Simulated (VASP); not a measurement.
# Cs2LiBiCl6 (Fm-3m) in VASP: single point with PBEsol

Aim: the single point of Cs2LiBiCl6 with PBEsol.

All numbers are computed with VASP 6.6.1; they aren't measurements. Logs are shortened: lines on timing, memory, paths and dates and some standing lists are left out, and cuts for length are marked.

## (1) The cell of the first run

Symmetry: Fm-3m, No. 225, cubic system. Conventional cell: a = 10.756 Å, b = 10.756 Å, c = 10.756 Å, α = 90.00°, β = 90.00°, γ = 90.00°. Cs (site symmetry -43m) has 12 Cl at 3.80 Å and 4 Li at 4.66 Å and 4 Bi at 4.66 Å within 5.0 Å. Within 3.5 Å of Li (site symmetry m-3m) lie 6 Cl at 2.65 Å. Within 3.6 Å of Bi (site symmetry m-3m) lie 6 Cl at 2.73 Å. Within 3.5 Å of Cl (site symmetry 4mm) lie 1 Li at 2.65 Å and 1 Bi at 2.73 Å.

## (2) Single point, PBEsol

The input, INCAR:

```
PREC = Accurate ; ENCUT = 520
EDIFF = 1E-6 ; ISMEAR = 0
SIGMA = 0.01 ; LREAL = False
LASPH = True ; NELM = 60
ALGO = Normal ; ISIF = 2
LWAVE = False ; LCHARG = False
GGA = PS ; NBANDS = 50
```

The input, KPOINTS:

```
regular mesh
0
Gamma
  3 3 3
```

The input, POSCAR:

```
Cs2LiBiCl6
1.0
    0.0000000000      5.3777610000      5.3777610000
    5.3777610000      0.0000000000      5.3777610000
    5.3777610000      5.3777610000      0.0000000000
Cs Li Bi Cl
2 1 1 6
Direct
    0.7500000000      0.7500000000      0.7500000000
    0.2500000000      0.2500000000      0.2500000000
    0.5000000000      0.5000000000      0.5000000000
    0.0000000000      0.0000000000      0.0000000000
    0.7462720000      0.2537280000      0.2537280000
    0.2537280000      0.2537280000      0.7462720000
    0.2537280000      0.7462720000      0.7462720000
    0.2537280000      0.7462720000      0.2537280000
    0.7462720000      0.2537280000      0.7462720000
    0.7462720000      0.7462720000      0.2537280000
```

Potentials or basis: VASP PAW PBE potentials, release 64 (Cs_sv, Li_sv, Bi_d, Cl).

Launch:

```bash
$ cat potpaw_PBE.64/Cs_sv/POTCAR potpaw_PBE.64/Li_sv/POTCAR potpaw_PBE.64/Bi_d/POTCAR potpaw_PBE.64/Cl/POTCAR > POTCAR
$ mpirun -np 1 vasp_std > vasp.out
```

OUTCAR:

```text
PREC = Accurate
   ENCUT = 520
   EDIFF = 1E-6
   ISMEAR = 0
   LREAL = False
   LASPH = True
   NELM = 60
   ISIF = 2
   GGA = PS

 ion  position               nearest neighbor table
   1  0.750  0.750  0.750-
   2  0.250  0.250  0.250-
   3  0.500  0.500  0.500-
   4  0.000  0.000  0.000-   5 2.73   6 2.73   7 2.73   8 2.73   9 2.73  10 2.73
   5  0.746  0.254  0.254-   4 2.73
   6  0.254  0.254  0.746-   4 2.73
   7  0.254  0.746  0.746-   4 2.73
   8  0.254  0.746  0.254-   4 2.73
   9  0.746  0.254  0.746-   4 2.73
  10  0.746  0.746  0.254-   4 2.73

  LATTYP: Found a face centered cubic cell.
 ALAT       =    10.7555220000

  Lattice vectors:

 A1 = (   0.0000000000,   5.3777610000,   5.3777610000)
 A2 = (   5.3777610000,   0.0000000000,   5.3777610000)
 A3 = (   5.3777610000,   5.3777610000,   0.0000000000)

Analysis of symmetry for initial positions (statically):
=====================================================================
 Subroutine PRICEL returns:
 Original cell was already a primitive cell.

 Routine SETGRP: Setting up the symmetry group for a
 face centered cubic supercell.

 Subroutine GETGRP returns: Found 48 space group operations
 (whereof 48 operations were pure point group operations)
 out of a pool of 48 trial point group operations.

The static configuration has the point symmetry O_h .

Analysis of symmetry for dynamics (positions and initial velocities):
=====================================================================
 Subroutine PRICEL returns:
 Original cell was already a primitive cell.

 Routine SETGRP: Setting up the symmetry group for a
 face centered cubic supercell.

 Subroutine GETGRP returns: Found 48 space group operations
 (whereof 48 operations were pure point group operations)
 out of a pool of 48 trial point group operations.

The dynamic configuration has the point symmetry O_h .

 Subroutine INISYM returns: Found 48 space group operations
 (whereof 48 operations are pure point group operations),
 and found     1 'primitive' translations

----------------------------------------------------------------------------------------

                                     Primitive cell

  volume of cell :     311.0531

  direct lattice vectors                    reciprocal lattice vectors
     0.000000000  5.377761000  5.377761000    -0.092975497  0.092975497  0.092975497
     5.377761000  0.000000000  5.377761000     0.092975497 -0.092975497  0.092975497
     5.377761000  5.377761000  0.000000000     0.092975497  0.092975497 -0.092975497

  length of vectors
     7.605302541  7.605302541  7.605302541     0.161038284  0.161038284  0.161038284

  position of ions in fractional coordinates (direct lattice)
     0.750000000  0.750000000  0.750000000
     0.250000000  0.250000000  0.250000000
     0.500000000  0.500000000  0.500000000
     0.000000000  0.000000000  0.000000000
     0.746272000  0.253728000  0.253728000
     0.253728000  0.253728000  0.746272000
     0.253728000  0.746272000  0.746272000
     0.253728000  0.746272000  0.253728000
     0.746272000  0.253728000  0.746272000
     0.746272000  0.746272000  0.253728000

  ion indices of the primitive-cell ions
   primitive index   ion index
                 1           1
                 2           2
                 3           3
                 4           4
                 5           5
                 6           6
                 7           7
                 8           8
                 9           9
                10          10

----------------------------------------------------------------------------------------

 KPOINTS: regular mesh

Automatic generation of k-mesh.
 Grid dimensions read from file:
 generate k-points for:    3    3    3

 Generating k-lattice:

  Cartesian coordinates                     Fractional coordinates (reciprocal lattice)
    -0.030991832  0.030991832  0.030991832     0.333333333  0.000000000  0.000000000
     0.030991832 -0.030991832  0.030991832     0.000000000  0.333333333  0.000000000
     0.030991832  0.030991832 -0.030991832     0.000000000  0.000000000  0.333333333

  Length of vectors
     0.053679428  0.053679428  0.053679428

  Shift w.r.t. Gamma in fractional coordinates (k-lattice)
     0.000000000  0.000000000  0.000000000

 Subroutine IBZKPT returns following result:
 ===========================================

 Found      4 irreducible k-points:

 Following reciprocal coordinates:
            Coordinates               Weight
  0.000000  0.000000  0.000000      1.000000
  0.333333  0.000000  0.000000      8.000000
  0.333333  0.333333  0.000000      6.000000
 -0.333333  0.333333  0.000000     12.000000
   k-points           NKPTS =      4   k-points in BZ     NKDIM =      4   number of bands    NBANDS=     50
   number of dos      NEDOS =    301   number of ions     NIONS =     10
   total plane-waves  NPLWV = 216000
   dimension x,y,z NGX =    60 NGY =   60 NGZ =   60
   dimension x,y,z NGXF=   120 NGYF=  120 NGZF=  120
   ions per type =               2   1   1   6
   NGX,Y,Z   is equivalent  to a cutoff of  13.12, 13.12, 13.12 a.u.
   NGXF,Y,Z  is equivalent  to a cutoff of  26.23, 26.23, 26.23 a.u.
 SYSTEM =  unknown system
   PREC   = accura    normal or accurate (medium, high low for compatibility)
   ISTART =      0    job   : 0-new  1-cont  2-samecut
   ICHARG =      2    charge: 1-file 2-atom 10-const
   ISPIN  =      1    spin polarized calculation?
   LNONCOLLINEAR =      F non collinear calculations
   LSORBIT =      F    spin-orbit coupling
   LASPH  =      T    aspherical Exc in radial PAW
   ENCUT  =  520.0 eV  38.22 Ry    6.18 a.u.  14.14 14.14 14.14*2*pi/ulx,y,z
   NELM   =     60;   NELMIN=  2; NELMDL= -5     # of ELM steps
   EDIFF  = 0.1E-05   stopping-criterion for ELM
   LREAL  =      F    real-space projection
   EDIFFG = 0.1E-04   stopping-criterion for IOM
   NSW    =      0    number of steps for IOM
   IBRION =     -1    ionic relax: 0-MD 1-quasi-New 2-CG
   NFREE  =      0    steps in history (QN), initial steepest desc. (CG)
   ISIF   =      2    stress and relaxation
   ISYM   =      2    0-nonsym 1-usesym 2-fastsym
   POTIM  = 0.5000    time-step for ionic-motion
   TEBEG  =    0.0;   TEEND  =   0.0 temperature during run
   PSTRESS=    0.0 pullay stress
   NELECT =      78.0000    total number of electrons
   NUPDOWN=      -1.0000    fix difference up-down
   EMIN   =  10.00;   EMAX   =-10.00  energy-range for DOS
   EFERMI =   0.00;   METHOD = LEGACY
   ISMEAR =     0;   SIGMA  =   0.01  broadening in eV -4-tet -1-fermi 0-gaus
   EFERMI_NEDOS =   21; number of points for ismear=-14 and -15
   IALGO  =     38    algorithm
   IMIX   =      4    mixing-type and parameters
     AMIX     =   0.40;   BMIX     =  1.00
     AMIX_MAG =   1.60;   BMIX_MAG =  1.00
  volume/ion in A,a.u.               =      31.11       209.91
  Fermi-wavevector in a.u.,A,eV,Ry     =   1.032353  1.950864 14.500445  1.065753
  Thomas-Fermi vector in A             =   2.166546
   LORBIT       =      0    0 simple, 1 ext, 2 COOP (PROOUT), +10 PAW based schemes
   GGA     = PS    functional components
   LHFCALC =     F    Hartree Fock is set to
   AEXX    =    0.0000 exact exchange contribution
   IVDW    =     0    specifies the selected vdW correction
   LEPSILON=     F    determine dielectric tensor
   LRPA    =     F    only Hartree local field effects (RPA)
 non-spin polarized calculation
 Gauss-broadening in eV      SIGMA  =   0.01
  energy-cutoff  :      520.00
  volume of cell :      311.05
 maximum number of plane-waves:      8388
 NGX is ok and might be reduce to    60
   NGX = 29   NGY = 29   NGZ = 29

 number of electron      78.0000005 magnetization

 Free energy of the ion-electron system (eV)
  ---------------------------------------------------
  ext. energy  EPLUGINS =         0.00000000
  ---------------------------------------------------
  free energy    TOTEN  =       -36.18138423 eV

  energy without entropy =      -36.18138423  energy(sigma->0) =      -36.18138423

 E-fermi :   0.0579     XC(G=0):  -8.2324

 val. band max:       -0.0275480589   @ k =  -0.3333   0.3333   0.0000
 cond. band min:       3.6056550249   @ k =   0.3333   0.0000   0.0000
 fundamental gap:      3.6332030838
 Fermi energy:         0.0579276799

 k-point     1 :       0.0000    0.0000    0.0000
  band No.  band energies     occupation
      1     -43.7143      2.00000
      2     -21.9197      2.00000
      3     -21.9197      2.00000
      4     -21.8868      2.00000
      5     -21.8868      2.00000
      6     -21.8868      2.00000
[... 42 lines left out ...]
     49       7.1491      0.00000
     50       7.3822      0.00000

 k-point     2 :       0.3333    0.0000    0.0000
  band No.  band energies     occupation
      1     -43.7143      2.00000
      2     -21.9197      2.00000
      3     -21.9197      2.00000
      4     -21.8868      2.00000
      5     -21.8868      2.00000
      6     -21.8868      2.00000
[... 42 lines left out ...]
     49       7.6411      0.00000
     50       7.6500      0.00000

 k-point     3 :       0.3333    0.3333    0.0000
  band No.  band energies     occupation
      1     -43.7143      2.00000
      2     -21.9197      2.00000
      3     -21.9196      2.00000
      4     -21.8868      2.00000
      5     -21.8868      2.00000
      6     -21.8868      2.00000
[... 42 lines left out ...]
     49       7.7525      0.00000
     50       7.8874      0.00000

 k-point     4 :      -0.3333    0.3333    0.0000
  band No.  band energies     occupation
      1     -43.7143      2.00000
      2     -21.9197      2.00000
      3     -21.9197      2.00000
      4     -21.8868      2.00000
      5     -21.8868      2.00000
      6     -21.8868      2.00000
[... 42 lines left out ...]
     49       7.9789      0.00000
     50       8.0514      0.00000

------------------------ aborting loop because EDIFF is reached ----------------------------------------

  FORCE on cell =-STRESS in cart. coord.  units (eV):
  Direction    XX          YY          ZZ          XY          YZ          ZX
  --------------------------------------------------------------------------------------
  -------------------------------------------------------------------------------------
  Total       -2.9907350     -2.9907350     -2.9907350      0.0000000      0.0000000     -0.0000000
  in kB      -15.4047277    -15.4047277    -15.4047277      0.0000000      0.0000000     -0.0000000
  external PRESSURE =     -15.4047277 kB  Pullay stress =       0.0000000 kB

 VOLUME and BASIS-vectors are now :
 -----------------------------------------------------------------------------
  energy-cutoff  :      520.00
  volume of cell :      311.05
      direct lattice vectors                 reciprocal lattice vectors
     0.000000000  5.377761000  5.377761000    -0.092975497  0.092975497  0.092975497
     5.377761000  0.000000000  5.377761000     0.092975497 -0.092975497  0.092975497
     5.377761000  5.377761000  0.000000000     0.092975497  0.092975497 -0.092975497

 POSITION                                       TOTAL-FORCE (eV/Angst)
 -----------------------------------------------------------------------------------
      8.06664      8.06664      8.06664         0.000000      0.000000      0.000000
      2.68888      2.68888      2.68888        -0.000000      0.000000      0.000000
      5.37776      5.37776      5.37776         0.000000      0.000000      0.000000
      0.00000      0.00000      0.00000         0.000000      0.000000      0.000000
      2.72898      5.37776      5.37776        -0.104061      0.000000      0.000000
      5.37776      5.37776      2.72898         0.000000      0.000000     -0.104061
      8.02654      5.37776      5.37776         0.104061      0.000000      0.000000
      5.37776      2.72898      5.37776         0.000000     -0.104061      0.000000
      5.37776      8.02654      5.37776         0.000000      0.104061      0.000000
      5.37776      5.37776      8.02654         0.000000      0.000000      0.104061
 -----------------------------------------------------------------------------------
    total drift:                               -0.000000     -0.000000      0.000000

  FREE ENERGIE OF THE ION-ELECTRON SYSTEM (eV)
  ---------------------------------------------------
  free  energy   TOTEN  =       -36.1813842260 eV

  energy  without entropy=      -36.1813842260  energy(sigma->0) =      -36.18138423
```

Run time: 2.7 min. Hardware: 1 thread of AMD EPYC 7R13, shared host; peak memory 0.5 GiB.

What came out:

| Property | Result |
| --- | --- |
| Free energy | -36.1814 eV |
| Largest force | 0.104 eV/Å |
| Band gap on the k mesh | 3.63 eV (least direct gap 3.97 eV) |

Forces in eV/Å, atoms in the order of the input:
```
Cs   0.000  0.000  0.000
Cs   0.000  0.000  0.000
Li   0.000  0.000  0.000
Bi   0.000  0.000  0.000
Cl  -0.104  0.000  0.000
Cl   0.000  0.000 -0.104
Cl   0.104  0.000  0.000
Cl   0.000 -0.104  0.000
Cl   0.000  0.104  0.000
Cl   0.000  0.000  0.104
```

Levels at points of the mesh, in eV from the valence-band top:
| k point | band 35 | band 36 | band 37 | band 38 | band 39 | band 40 | band 41 | band 42 | band 43 | band 44 |
| --- | --- | --- | --- | --- | --- | --- | --- | --- | --- | --- |
| (0.00, 0.00, 0.00) | -0.63 | -0.63 | -0.31 | -0.31 | -0.31 | 3.74 | 3.74 | 3.74 | 5.32 | 6.07 |

Caveat: the cutoff is under 1.25 times the usual one of these potentials, so pressure, stress and relaxed cells hold a basis-set (Pulay) error; the PAW data sets were made with another functional, which shifts forces and pressure a little; spin-orbit coupling is left out, which moves the levels of the heavy elements; an odd mesh through Γ misses points on the zone boundary, where band edges can lie.
